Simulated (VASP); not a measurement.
# TiGe2 (Fddd) in VASP: single point with r2SCAN

Aim: the single point of TiGe2 with r2SCAN.

Everything below comes from runs of VASP 6.6.1. Logs are shortened: lines on timing, memory, paths and dates and some standing lists are left out, and cuts for length are marked.

### Step 1. The cell of the first run

Symmetry: Fddd, No. 70, orthorhombic system. Conventional cell: a = 5.032 Å, b = 8.618 Å, c = 8.753 Å, α = 90.00°, β = 90.00°, γ = 90.00°. Ti (site symmetry 222) has 10 Ge at 2.62 to 2.90 Å and 4 Ti at 3.32 Å within 3.5 Å. Within 3.5 Å of Ge (site symmetry 2) lie 5 Ti at 2.62 to 2.90 Å and 9 Ge at 2.63 to 3.32 Å.

### Step 2. Single point, r2SCAN

POSCAR

```
TiGe2
1.0
    0.0000000000      4.3765261737      4.3090560508
    2.5161788843      0.0000000000      4.3090560508
    2.5161788843      4.3765261737      0.0000000000
Ti Ge
2 4
Direct
    0.0000000000      0.0000000000      0.0000000000
    0.2500000000      0.2500000000      0.2500000000
    0.6678956265      0.6678956265      0.3321043735
    0.3321043735      0.3321043735      0.6678956265
    0.5821043735      0.5821043735      0.9178956265
    0.9178956265      0.9178956265      0.5821043735
```

INCAR.step1

```
SYSTEM = TiGe2
PREC = Accurate
ENCUT = 520
ISMEAR = 0
SIGMA = 0.1
LREAL = .False.
LASPH = .True.
NELM = 60
NBANDS = 49
GGA = PE
ALGO = Normal
EDIFF = 1E-4
LWAVE = .True.
LCHARG = .False.
KPAR = 2
```

INCAR.step2

```
SYSTEM = TiGe2
PREC = Accurate
ENCUT = 520
EDIFF = 1E-6
ISMEAR = 0
SIGMA = 0.1
LREAL = .False.
LASPH = .True.
NELM = 60
ALGO = Normal
ISIF = 2
LWAVE = .False.
LCHARG = .False.
METAGGA = R2SCAN
LMIXTAU = .True.
NBANDS = 49
ISTART = 1
KPAR = 2
```

KPOINTS

```
regular mesh
0
Gamma
  10 10 10
  0 0 0
```

Potentials or basis: VASP PAW PBE potentials, release 64 (Ti_sv, Ge_d).

On the command line:

```
> cat potpaw_PBE.64/Ti_sv/POTCAR potpaw_PBE.64/Ge_d/POTCAR > POTCAR
> cp INCAR.step1 INCAR
> mpirun -np 2 vasp_std > vasp.out
> cp INCAR.step2 INCAR
> mpirun -np 2 vasp_std > vasp.out
```

OUTCAR:

```text
SYSTEM = TiGe2
   PREC = Accurate
   ENCUT = 520
   EDIFF = 1E-6
   ISMEAR = 0
   LREAL = .False.
   LASPH = .True.
   NELM = 60
   ISIF = 2
   METAGGA = R2SCAN
   ISTART = 1

 ion  position               nearest neighbor table
   1  0.000  0.000  0.000-   5 2.62   5 2.62   6 2.62   6 2.62   4 2.86   3 2.86   3 2.90   3 2.90
                             4 2.90   4 2.90
   2  0.250  0.250  0.250-   4 2.62   4 2.62   3 2.62   3 2.62   6 2.86   5 2.86   6 2.90   5 2.90
                             5 2.90   6 2.90
   3  0.668  0.668  0.332-   2 2.62   2 2.62   5 2.63   5 2.63   1 2.86   4 2.89   4 2.89   4 2.89
                             1 2.90   1 2.90
   4  0.332  0.332  0.668-   2 2.62   2 2.62   6 2.63   6 2.63   1 2.86   3 2.89   3 2.89   3 2.89
                             1 2.90   1 2.90
   5  0.582  0.582  0.918-   1 2.62   1 2.62   3 2.63   3 2.63   2 2.86   6 2.89   6 2.89   6 2.89
                             2 2.90   2 2.90
   6  0.918  0.918  0.582-   1 2.62   1 2.62   4 2.63   4 2.63   2 2.86   5 2.89   5 2.89   5 2.89
                             2 2.90   2 2.90

  LATTYP: Found a face centered orthorhombic cell.
 ALAT       =     5.0323577686
 B/A-ratio  =     1.7125396281
 C/A-ratio  =     1.7393541457

  Lattice vectors:

 A1 = (   0.0000000000,   4.3765261737,   4.3090560508)
 A2 = (  -2.5161788843,   4.3765261737,   0.0000000000)
 A3 = (  -2.5161788843,   0.0000000000,   4.3090560508)

Analysis of symmetry for initial positions (statically):
=====================================================================
 Subroutine PRICEL returns:
 Original cell was already a primitive cell.

 Routine SETGRP: Setting up the symmetry group for a
 face centered orthorhombic supercell.

 Subroutine GETGRP returns: Found  8 space group operations
 (whereof  4 operations were pure point group operations)
 out of a pool of  8 trial point group operations.

The static configuration has the point symmetry D_2 .
 The point group associated with its full space group is D_2h.

Analysis of symmetry for dynamics (positions and initial velocities):
=====================================================================
 Subroutine PRICEL returns:
 Original cell was already a primitive cell.

 Routine SETGRP: Setting up the symmetry group for a
 face centered orthorhombic supercell.

[... 108 lines left out ...]
   LNONCOLLINEAR =      F non collinear calculations
   LSORBIT =      F    spin-orbit coupling
   LASPH  =      T    aspherical Exc in radial PAW
   ENCUT  =  520.0 eV  38.22 Ry    6.18 a.u.  11.42  9.28  9.39*2*pi/ulx,y,z
   NELM   =     60;   NELMIN=  2; NELMDL=  0     # of ELM steps
   EDIFF  = 0.1E-05   stopping-criterion for ELM
   LREAL  =      F    real-space projection
   EDIFFG = 0.1E-04   stopping-criterion for IOM
   NSW    =      0    number of steps for IOM
   IBRION =     -1    ionic relax: 0-MD 1-quasi-New 2-CG
   NFREE  =      0    steps in history (QN), initial steepest desc. (CG)
   ISIF   =      2    stress and relaxation
   ISYM   =      2    0-nonsym 1-usesym 2-fastsym
   POTIM  = 0.5000    time-step for ionic-motion
   TEBEG  =    0.0;   TEEND  =   0.0 temperature during run
   PSTRESS=    0.0 pullay stress
   NELECT =      80.0000    total number of electrons
   NUPDOWN=      -1.0000    fix difference up-down
   EMIN   =  10.00;   EMAX   =-10.00  energy-range for DOS
   EFERMI =   0.00;   METHOD = LEGACY
   ISMEAR =     0;   SIGMA  =   0.10  broadening in eV -4-tet -1-fermi 0-gaus
   EFERMI_NEDOS =   21; number of points for ismear=-14 and -15
   IALGO  =     38    algorithm
   IMIX   =      4    mixing-type and parameters
     AMIX     =   0.40;   BMIX     =  1.00
     AMIX_MAG =   1.60;   BMIX_MAG =  1.00
  volume/ion in A,a.u.               =      15.82       106.74
  Fermi-wavevector in a.u.,A,eV,Ry     =   1.546478  2.922420 32.539618  2.391594
  Thomas-Fermi vector in A             =   2.651708
   LORBIT       =      0    0 simple, 1 ext, 2 COOP (PROOUT), +10 PAW based schemes
   METAGGA = R2SCAN    functional components
   LHFCALC =     F    Hartree Fock is set to
   AEXX    =    0.0000 exact exchange contribution
   IVDW    =     0    specifies the selected vdW correction
   LEPSILON=     F    determine dielectric tensor
   LRPA    =     F    only Hartree local field effects (RPA)
 non-spin polarized calculation
 Gauss-broadening in eV      SIGMA  =   0.10
  energy-cutoff  :      520.00
  volume of cell :       94.90
 maximum number of plane-waves:      2581
 NGX is ok and might be reduce to    48
   NGX = 23   NGY = 19   NGZ = 19

 number of electron      79.9999991 magnetization

 Free energy of the ion-electron system (eV)
  ---------------------------------------------------
  ext. energy  EPLUGINS =         0.00000000
  ---------------------------------------------------
  free energy    TOTEN  =       -83.79496077 eV

  energy without entropy =      -83.78564091  energy(sigma->0) =      -83.79030084

 E-fermi :   8.7081     XC(G=0): -13.2917

 val. band max:        8.6955297944   @ k =  -0.3000   0.1000   0.1000
 cond. band min:       8.7143558099   @ k =  -0.4000   0.3000   0.3000
 fundamental gap:      0.0188260155
 Fermi energy:         8.7080893162

 k-point     1 :       0.0000    0.0000    0.0000
  band No.  band energies     occupation
      1     -50.4372      2.00000
      2     -50.4193      2.00000
      3     -25.7317      2.00000
      4     -25.7179      2.00000
      5     -25.6841      2.00000
      6     -25.6718      2.00000
[... 1237 lines left out ...]
     48      12.1894      0.00000
     49      12.6397      0.00000

 [... further k-points ...]
[... 5 lines left out ...]
  --------------------------------------------------------------------------------------
  -------------------------------------------------------------------------------------
  Total        0.0368193      0.1241038      0.0175008      0.0000000      0.0000000      0.0000000
  in kB        0.6215877      2.0951369      0.2954513      0.0000000      0.0000000      0.0000000
  external PRESSURE =       1.0040586 kB  Pullay stress =       0.0000000 kB

 VOLUME and BASIS-vectors are now :
 -----------------------------------------------------------------------------
  energy-cutoff  :      520.00
  volume of cell :       94.90
      direct lattice vectors                 reciprocal lattice vectors
     0.000000000  4.376526174  4.309056051    -0.198714012  0.114245861  0.116034694
     2.516178884  0.000000000  4.309056051     0.198714012 -0.114245861  0.116034694
     2.516178884  4.376526174  0.000000000     0.198714012  0.114245861 -0.116034694

 POSITION                                       TOTAL-FORCE (eV/Angst)
 -----------------------------------------------------------------------------------
      0.00000      0.00000      0.00000         0.000000      0.000000     -0.000000
      1.25809      2.18826      2.15453        -0.000000     -0.000000     -0.000000
      2.51618      4.37653      5.75600        -0.000000     -0.000000     -0.011937
      2.51618      4.37653      2.86211        -0.000000     -0.000000      0.011937
      3.77427      6.56479      5.01664         0.000000      0.000000      0.011937
      3.77427      6.56479      7.91053         0.000000      0.000000     -0.011937
 -----------------------------------------------------------------------------------
    total drift:                                0.000000      0.000000     -0.000000

  FREE ENERGIE OF THE ION-ELECTRON SYSTEM (eV)
  ---------------------------------------------------
  free  energy   TOTEN  =       -83.7949607733 eV

  energy  without entropy=      -83.7856409054  energy(sigma->0) =      -83.79030084
```

OSZICAR.step1:

```text
N       E                     dE             d eps       ncg     rms          rms(c)
DAV:   1     0.937204653826E+03    0.93720E+03   -0.36555E+04 20388   0.434E+03
DAV:   2     0.147773900213E+03   -0.78943E+03   -0.76250E+03 16782   0.986E+02
DAV:   3    -0.198780299357E+02   -0.16765E+03   -0.16174E+03 18634   0.266E+02
DAV:   4    -0.387082535730E+02   -0.18830E+02   -0.18398E+02 24027   0.846E+01
DAV:   5    -0.397931329653E+02   -0.10849E+01   -0.10817E+01 22900   0.194E+01    0.159E+01
DAV:   6    -0.372588839116E+02    0.25342E+01   -0.30433E+01 24283   0.276E+01    0.720E+00
DAV:   7    -0.363374422375E+02    0.92144E+00   -0.84320E+00 20654   0.165E+01    0.397E+00
DAV:   8    -0.362431064168E+02    0.94336E-01   -0.92301E-01 18966   0.621E+00    0.920E-01
DAV:   9    -0.362362997317E+02    0.68067E-02   -0.13491E-01 21743   0.304E+00    0.422E-01
DAV:  10    -0.362373478599E+02   -0.10481E-02   -0.93866E-03 21889   0.645E-01    0.209E-01
DAV:  11    -0.362375613401E+02   -0.21348E-03   -0.15840E-03 18798   0.258E-01    0.621E-02
DAV:  12    -0.362375589811E+02    0.23590E-05   -0.31931E-04 15665   0.182E-01
   1 F= -.36237559E+02 E0= -.36232445E+02  d E =-.102286E-01
```

Run time: 15 min. Hardware: 2 MPI ranks of Intel Xeon 6975P-C (Granite Rapids), shared host; peak memory 0.72 GiB.

Results:

| Item | Value |
| --- | --- |
| Free energy | -83.7950 eV |
| Pressure | 0.1 GPa |
| Largest force | 0.012 eV/Å |
| Band gap on the k mesh | zero (bands 40 and 41 overlap by 1.96 eV) |

Forces in eV/Å, atoms in the order of the input:
```
Ti   0.000  0.000  0.000
Ti   0.000  0.000  0.000
Ge   0.000  0.000 -0.012
Ge   0.000  0.000  0.012
Ge   0.000  0.000  0.012
Ge   0.000  0.000 -0.012
```

Levels at points of the mesh, in eV from the Fermi level:
```
           k point  band 38  band 39  band 40  band 41  band 42  band 43
(0.00, 0.00, 0.00)    -2.05    -1.95    -1.69    -0.92     1.82     2.43
(0.50, 0.00, 0.00)    -1.14    -0.05     0.28     0.83     1.37     1.63
(0.50, 0.50, 0.00)    -2.46    -0.89    -0.89     1.19     1.19     2.56
(0.50, 0.00, 0.50)    -1.82    -0.99    -0.99     1.02     1.02     2.95
(0.00, 0.50, 0.50)    -1.31    -0.65    -0.65     1.06     1.06     1.98
```

Caveat: the PAW data sets were made with another functional, which shifts forces and pressure a little.
